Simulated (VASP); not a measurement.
# ZnHg3 (Pm-3m) in VASP: single point with PBEsol+D4

Aim: the single point of ZnHg3 with PBEsol+D4.

Program: VASP 6.6.1. These are calculated values, not measurements. Logs are shortened: lines on timing, memory, paths and dates and some standing lists are left out, and cuts for length are marked.

### Step 1. The cell of the first run

Symmetry: Pm-3m, No. 221, cubic system. Conventional cell: a = 4.563 Å, b = 4.563 Å, c = 4.563 Å, α = 90.00°, β = 90.00°, γ = 90.00°. Within 4.2 Å of Zn (site symmetry m-3m) lie 12 Hg at 3.23 Å. Hg (site symmetry 4/mmm) has 4 Zn at 3.23 Å and 8 Hg at 3.23 Å within 4.2 Å.

### Step 2. Single point, PBEsol+D4

Input file INCAR:

```
PREC = Accurate ; ENCUT = 500
EDIFF = 1E-6 ; ISMEAR = -1
SIGMA = 0.1 ; LREAL = F
LASPH = T ; NELM = 120
ALGO = Normal ; ISIF = 2
LWAVE = F ; LCHARG = F
GGA = PS ; IVDW = 13
NBANDS = 32 ; GGA_COMPAT = F
```

Input file KPOINTS:

```
regular mesh
0
Gamma
  5 5 5
```

Input file POSCAR:

```
ZnHg3
1.0
    4.5632310000      0.0000000000      0.0000000000
    0.0000000000      4.5632310000      0.0000000000
    0.0000000000      0.0000000000      4.5632310000
Zn Hg
1 3
Direct
    0.5000000000      0.5000000000      0.5000000000
    0.5000000000      0.0000000000      0.0000000000
    0.0000000000      0.5000000000      0.0000000000
    0.0000000000      0.0000000000      0.5000000000
```

Potentials or basis: VASP PAW PBE potentials, release 64 (Zn, Hg).

Launch:

```bash
$ cat potpaw_PBE.64/Zn/POTCAR potpaw_PBE.64/Hg/POTCAR > POTCAR
$ mpirun -np 1 vasp_std > vasp.out
```

OUTCAR:

```text
PREC = Accurate
   ENCUT = 500
   EDIFF = 1E-6
   ISMEAR = -1
   LREAL = F
   LASPH = T
   NELM = 120
   ISIF = 2
   GGA = PS
   IVDW = 13

 ion  position               nearest neighbor table
   1  0.500  0.500  0.500-   2 3.23   3 3.23   4 3.23   2 3.23   3 3.23   2 3.23   4 3.23   2 3.23
                             3 3.23   4 3.23   3 3.23   4 3.23
   2  0.500  0.000  0.000-   1 3.23   3 3.23   4 3.23   1 3.23   4 3.23   1 3.23   3 3.23   1 3.23
                             3 3.23   4 3.23   4 3.23   3 3.23
   3  0.000  0.500  0.000-   1 3.23   2 3.23   4 3.23   1 3.23   4 3.23   2 3.23   4 3.23   4 3.23
                             1 3.23   2 3.23   1 3.23   2 3.23
   4  0.000  0.000  0.500-   1 3.23   2 3.23   3 3.23   2 3.23   3 3.23   1 3.23   3 3.23   3 3.23
                             1 3.23   2 3.23   2 3.23   1 3.23

  LATTYP: Found a simple cubic cell.
 ALAT       =     4.5632310000

  Lattice vectors:

 A1 = (   4.5632310000,   0.0000000000,   0.0000000000)
 A2 = (   0.0000000000,   4.5632310000,   0.0000000000)
 A3 = (   0.0000000000,   0.0000000000,   4.5632310000)

Analysis of symmetry for initial positions (statically):
=====================================================================
 Subroutine PRICEL returns:
 Original cell was already a primitive cell.

 Routine SETGRP: Setting up the symmetry group for a
 simple cubic supercell.

 Subroutine GETGRP returns: Found 48 space group operations
 (whereof 48 operations were pure point group operations)
 out of a pool of 48 trial point group operations.

The static configuration has the point symmetry O_h .

Analysis of symmetry for dynamics (positions and initial velocities):
=====================================================================
 Subroutine PRICEL returns:
 Original cell was already a primitive cell.

 Routine SETGRP: Setting up the symmetry group for a
 simple cubic supercell.

 Subroutine GETGRP returns: Found 48 space group operations
 (whereof 48 operations were pure point group operations)
 out of a pool of 48 trial point group operations.

The dynamic configuration has the point symmetry O_h .

 Subroutine INISYM returns: Found 48 space group operations
 (whereof 48 operations are pure point group operations),
 and found     1 'primitive' translations

----------------------------------------------------------------------------------------

                                     Primitive cell

  volume of cell :      95.0205
[... 77 lines left out ...]
   NELM   =    120;   NELMIN=  2; NELMDL= -5     # of ELM steps
   EDIFF  = 0.1E-05   stopping-criterion for ELM
   LREAL  =      F    real-space projection
   EDIFFG = 0.1E-04   stopping-criterion for IOM
   NSW    =      0    number of steps for IOM
   IBRION =     -1    ionic relax: 0-MD 1-quasi-New 2-CG
   NFREE  =      0    steps in history (QN), initial steepest desc. (CG)
   ISIF   =      2    stress and relaxation
   ISYM   =      2    0-nonsym 1-usesym 2-fastsym
   POTIM  = 0.5000    time-step for ionic-motion
   TEBEG  =    0.0;   TEEND  =   0.0 temperature during run
   PSTRESS=    0.0 pullay stress
   NELECT =      48.0000    total number of electrons
   NUPDOWN=      -1.0000    fix difference up-down
   EMIN   =  10.00;   EMAX   =-10.00  energy-range for DOS
   EFERMI =   0.00;   METHOD = LEGACY
   ISMEAR =    -1;   SIGMA  =   0.10  broadening in eV -4-tet -1-fermi 0-gaus
   EFERMI_NEDOS =   21; number of points for ismear=-14 and -15
   IALGO  =     38    algorithm
   IMIX   =      4    mixing-type and parameters
     AMIX     =   0.40;   BMIX     =  1.00
     AMIX_MAG =   1.60;   BMIX_MAG =  1.00
  volume/ion in A,a.u.               =      23.76       160.31
  Fermi-wavevector in a.u.,A,eV,Ry     =   1.303815  2.463854 23.129016  1.699935
  Thomas-Fermi vector in A             =   2.434793
   LORBIT       =      0    0 simple, 1 ext, 2 COOP (PROOUT), +10 PAW based schemes
   GGA     = PS    functional components
   LHFCALC =     F    Hartree Fock is set to
   AEXX    =    0.0000 exact exchange contribution
   IVDW    =    13    specifies the selected vdW correction
   LEPSILON=     F    determine dielectric tensor
   LRPA    =     F    only Hartree local field effects (RPA)
 non-spin polarized calculation
  energy-cutoff  :      500.00
  volume of cell :       95.02
 maximum number of plane-waves:      2469
 NGX is ok and might be reduce to    36
   NGX = 17   NGY = 17   NGZ = 17

 number of electron      48.0000029 magnetization

 Free energy of the ion-electron system (eV)
  ---------------------------------------------------
  ext. energy  EPLUGINS =         0.00000000
  ---------------------------------------------------
  free energy    TOTEN  =        -2.71158961 eV

  energy without entropy =       -2.65789839  energy(sigma->0) =       -2.68474400

 E-fermi :   2.1393     XC(G=0): -10.6600

 val. band max:        1.7738822800   @ k =   0.0000   0.0000   0.0000
 cond. band min:       2.1793992177   @ k =   0.0000   0.0000   0.0000
 fundamental gap:      0.4055169377
 Fermi energy:         2.1393171180

 k-point     1 :       0.0000    0.0000    0.0000
  band No.  band energies     occupation
      1      -6.7055      2.00000
      2      -5.7912      2.00000
      3      -5.6319      2.00000
      4      -5.6319      2.00000
      5      -5.6319      2.00000
      6      -5.5263      2.00000
[... 339 lines left out ...]
     31      12.0935      0.00000
     32      12.9587      0.00000

------------------------ aborting loop because EDIFF is reached ----------------------------------------

  DFT-D4 for vdW energy calculation

  Edisp (eV):   -0.89059

  FORCE on cell =-STRESS in cart. coord.  units (eV):
  Direction    XX          YY          ZZ          XY          YZ          ZX
  --------------------------------------------------------------------------------------
  -------------------------------------------------------------------------------------
  Total      -3.20601    -3.20601    -3.20601    -0.00000    -0.00000    -0.00000
  in kB     -54.05770   -54.05770   -54.05770    -0.00000    -0.00000    -0.00000
  external pressure =      -54.06 kB  Pullay stress =        0.00 kB

 VOLUME and BASIS-vectors are now :
 -----------------------------------------------------------------------------
  energy-cutoff  :      500.00
  volume of cell :       95.02
      direct lattice vectors                 reciprocal lattice vectors
     4.563231000  0.000000000  0.000000000     0.219142971  0.000000000  0.000000000
     0.000000000  4.563231000  0.000000000     0.000000000  0.219142971  0.000000000
     0.000000000  0.000000000  4.563231000     0.000000000  0.000000000  0.219142971

 POSITION                                       TOTAL-FORCE (eV/Angst)
 -----------------------------------------------------------------------------------
      2.28162      2.28162      2.28162         0.000000      0.000000      0.000000
      2.28162      0.00000      0.00000         0.000000      0.000000      0.000000
      0.00000      2.28162      0.00000         0.000000      0.000000      0.000000
      0.00000      0.00000      2.28162         0.000000      0.000000      0.000000
 -----------------------------------------------------------------------------------
    total drift:                                0.000000      0.000000      0.000000

  FREE ENERGIE OF THE ION-ELECTRON SYSTEM (eV)
  ---------------------------------------------------
  free  energy   TOTEN  =        -3.6021843368 eV

  energy  without entropy=       -3.5484931105  energy(sigma->0) =       -3.57533872
```

OSZICAR:

```text
N       E                     dE             d eps       ncg     rms          rms(c)
DAV:   1     0.396010155764E+03    0.39601E+03   -0.22768E+04   640   0.162E+03
DAV:   2     0.166567373601E+02   -0.37935E+03   -0.35424E+03   648   0.402E+02
DAV:   3    -0.275646297348E+01   -0.19413E+02   -0.19209E+02   728   0.101E+02
DAV:   4    -0.292253466860E+01   -0.16607E+00   -0.16604E+00   672   0.969E+00
DAV:   5    -0.292299483097E+01   -0.46016E-03   -0.46015E-03   776   0.498E-01    0.569E+00
DAV:   6    -0.272553593168E+01    0.19746E+00   -0.55510E-01   696   0.980E+00    0.443E+00
DAV:   7    -0.271319060071E+01    0.12345E-01   -0.79180E-02   672   0.407E+00    0.239E+00
DAV:   8    -0.271154631729E+01    0.16443E-02   -0.98043E-03   776   0.307E+00    0.124E-01
DAV:   9    -0.271152865924E+01    0.17658E-04   -0.17711E-03   728   0.109E+00    0.539E-02
DAV:  10    -0.271158270661E+01   -0.54047E-04   -0.25942E-04   880   0.349E-01    0.205E-02
DAV:  11    -0.271158879058E+01   -0.60840E-05   -0.10273E-04   792   0.236E-01    0.767E-03
DAV:  12    -0.271158961201E+01   -0.82143E-06   -0.32195E-06   672   0.145E-02
   1 F= -.36021843E+01 E0= -.35753387E+01  d E =-.536912E-01
```

stdout:

```text
POSCAR found type information on POSCAR ZnHg
 POSCAR found :  2 types and       4 ions
 scaLAPACK will be used
 -----------------------------------------------------------------------------
|                                                                             |
|                                                                             |
|     You enforced a specific xc type in the INCAR file but a different       |
|     I HOPE YOU KNOW WHAT YOU ARE DOING!                                     |
|                                                                             |
 -----------------------------------------------------------------------------

 LDA part: xc-table for (Slater+PW92), standard interpolation
 POSCAR, INCAR and KPOINTS ok, starting setup
 FFT: planning ... GRIDC
 FFT: planning ... GRID_SOFT
 FFT: planning ... GRID
 WAVECAR not read
 entering main loop
```

It used 26 s of CPU time on 1 thread of Intel Xeon 8481C, with other jobs on the host.

Results:

| Quantity | Value |
| --- | --- |
| Free energy | -3.6022 eV |
| Pressure | -5.4 GPa |
| Band gap on the k mesh | zero (bands 24 and 25 overlap by 1.10 eV) |
| Dispersion energy per atom | -0.223 eV |

Levels at points of the mesh, in eV from the Fermi level:
```
           k point  band 21  band 22  band 23  band 24  band 25  band 26  band 27  band 28
(0.00, 0.00, 0.00)    -5.80    -0.37    -0.37    -0.37     0.04     0.04     0.62     6.24
```

Caveat: the cell stands under tension; the PAW data sets were made with another functional, which shifts forces and pressure a little; spin-orbit coupling is left out, which moves the levels of the heavy elements.

The gap in the log of VASP goes by the Fermi energy; the results here count the filled bands.